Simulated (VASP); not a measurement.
**AgAu: equation of state with r2SCAN**

The system is AgAu.

```
CELL_PARAMETERS angstrom
2.92979 0.00000 0.00000
-1.46489 2.53727 0.00000
0.00000 0.00000 4.71373
ATOMIC_POSITIONS crystal
Au 0.66667 0.33333 0.00000
Ag 0.00000 0.00000 0.50000
```

The cell comes from a database or a generator and needn't be the stable form of this composition.

```
Program                : VASP 6.6.1
Task                   : equation of state
Functional             : r2SCAN
Potentials or basis    : VASP PAW PBE potentials, release 64 (Au, Ag)
Cutoff                 : 520 eV
k mesh                 : 8 × 8 × 6
Occupations            : fermi-dirac, width 0.05 eV
Spin                   : no spin polarisation
Ladder                 : gaps
Further INCAR settings : ALGO = Normal; EDIFF = 1e-07
```

The equilibrium volume is 17.53 Å³/atom. The bulk modulus at fixed shape and positions is 124 GPa and the pressure derivative of the bulk modulus is 5.4 (rough: it moves with the points fitted).

Energy against volume, from the lowest point:
| volume (Å³/atom) | energy (meV/atom) |
| --- | --- |
| 16.819 | 12.08 |
| 17.170 | 2.95 |
| 17.520 | 0.00 |
| 17.871 | 2.52 |
| 18.221 | 9.82 |

All runs of the series together: 6.3 min on 1 thread of AMD EPYC 9R45 96-Core Processor (Zen 5), with other jobs on the host.

Caveat: the cell was scaled at fixed shape and fractional positions, which overstates the stiffness of a crystal with free parameters, most of all of layers and chains; the PAW data sets were made with another functional, which shifts forces and pressure a little. The run has no spin-orbit coupling, so splittings on Au are missing.
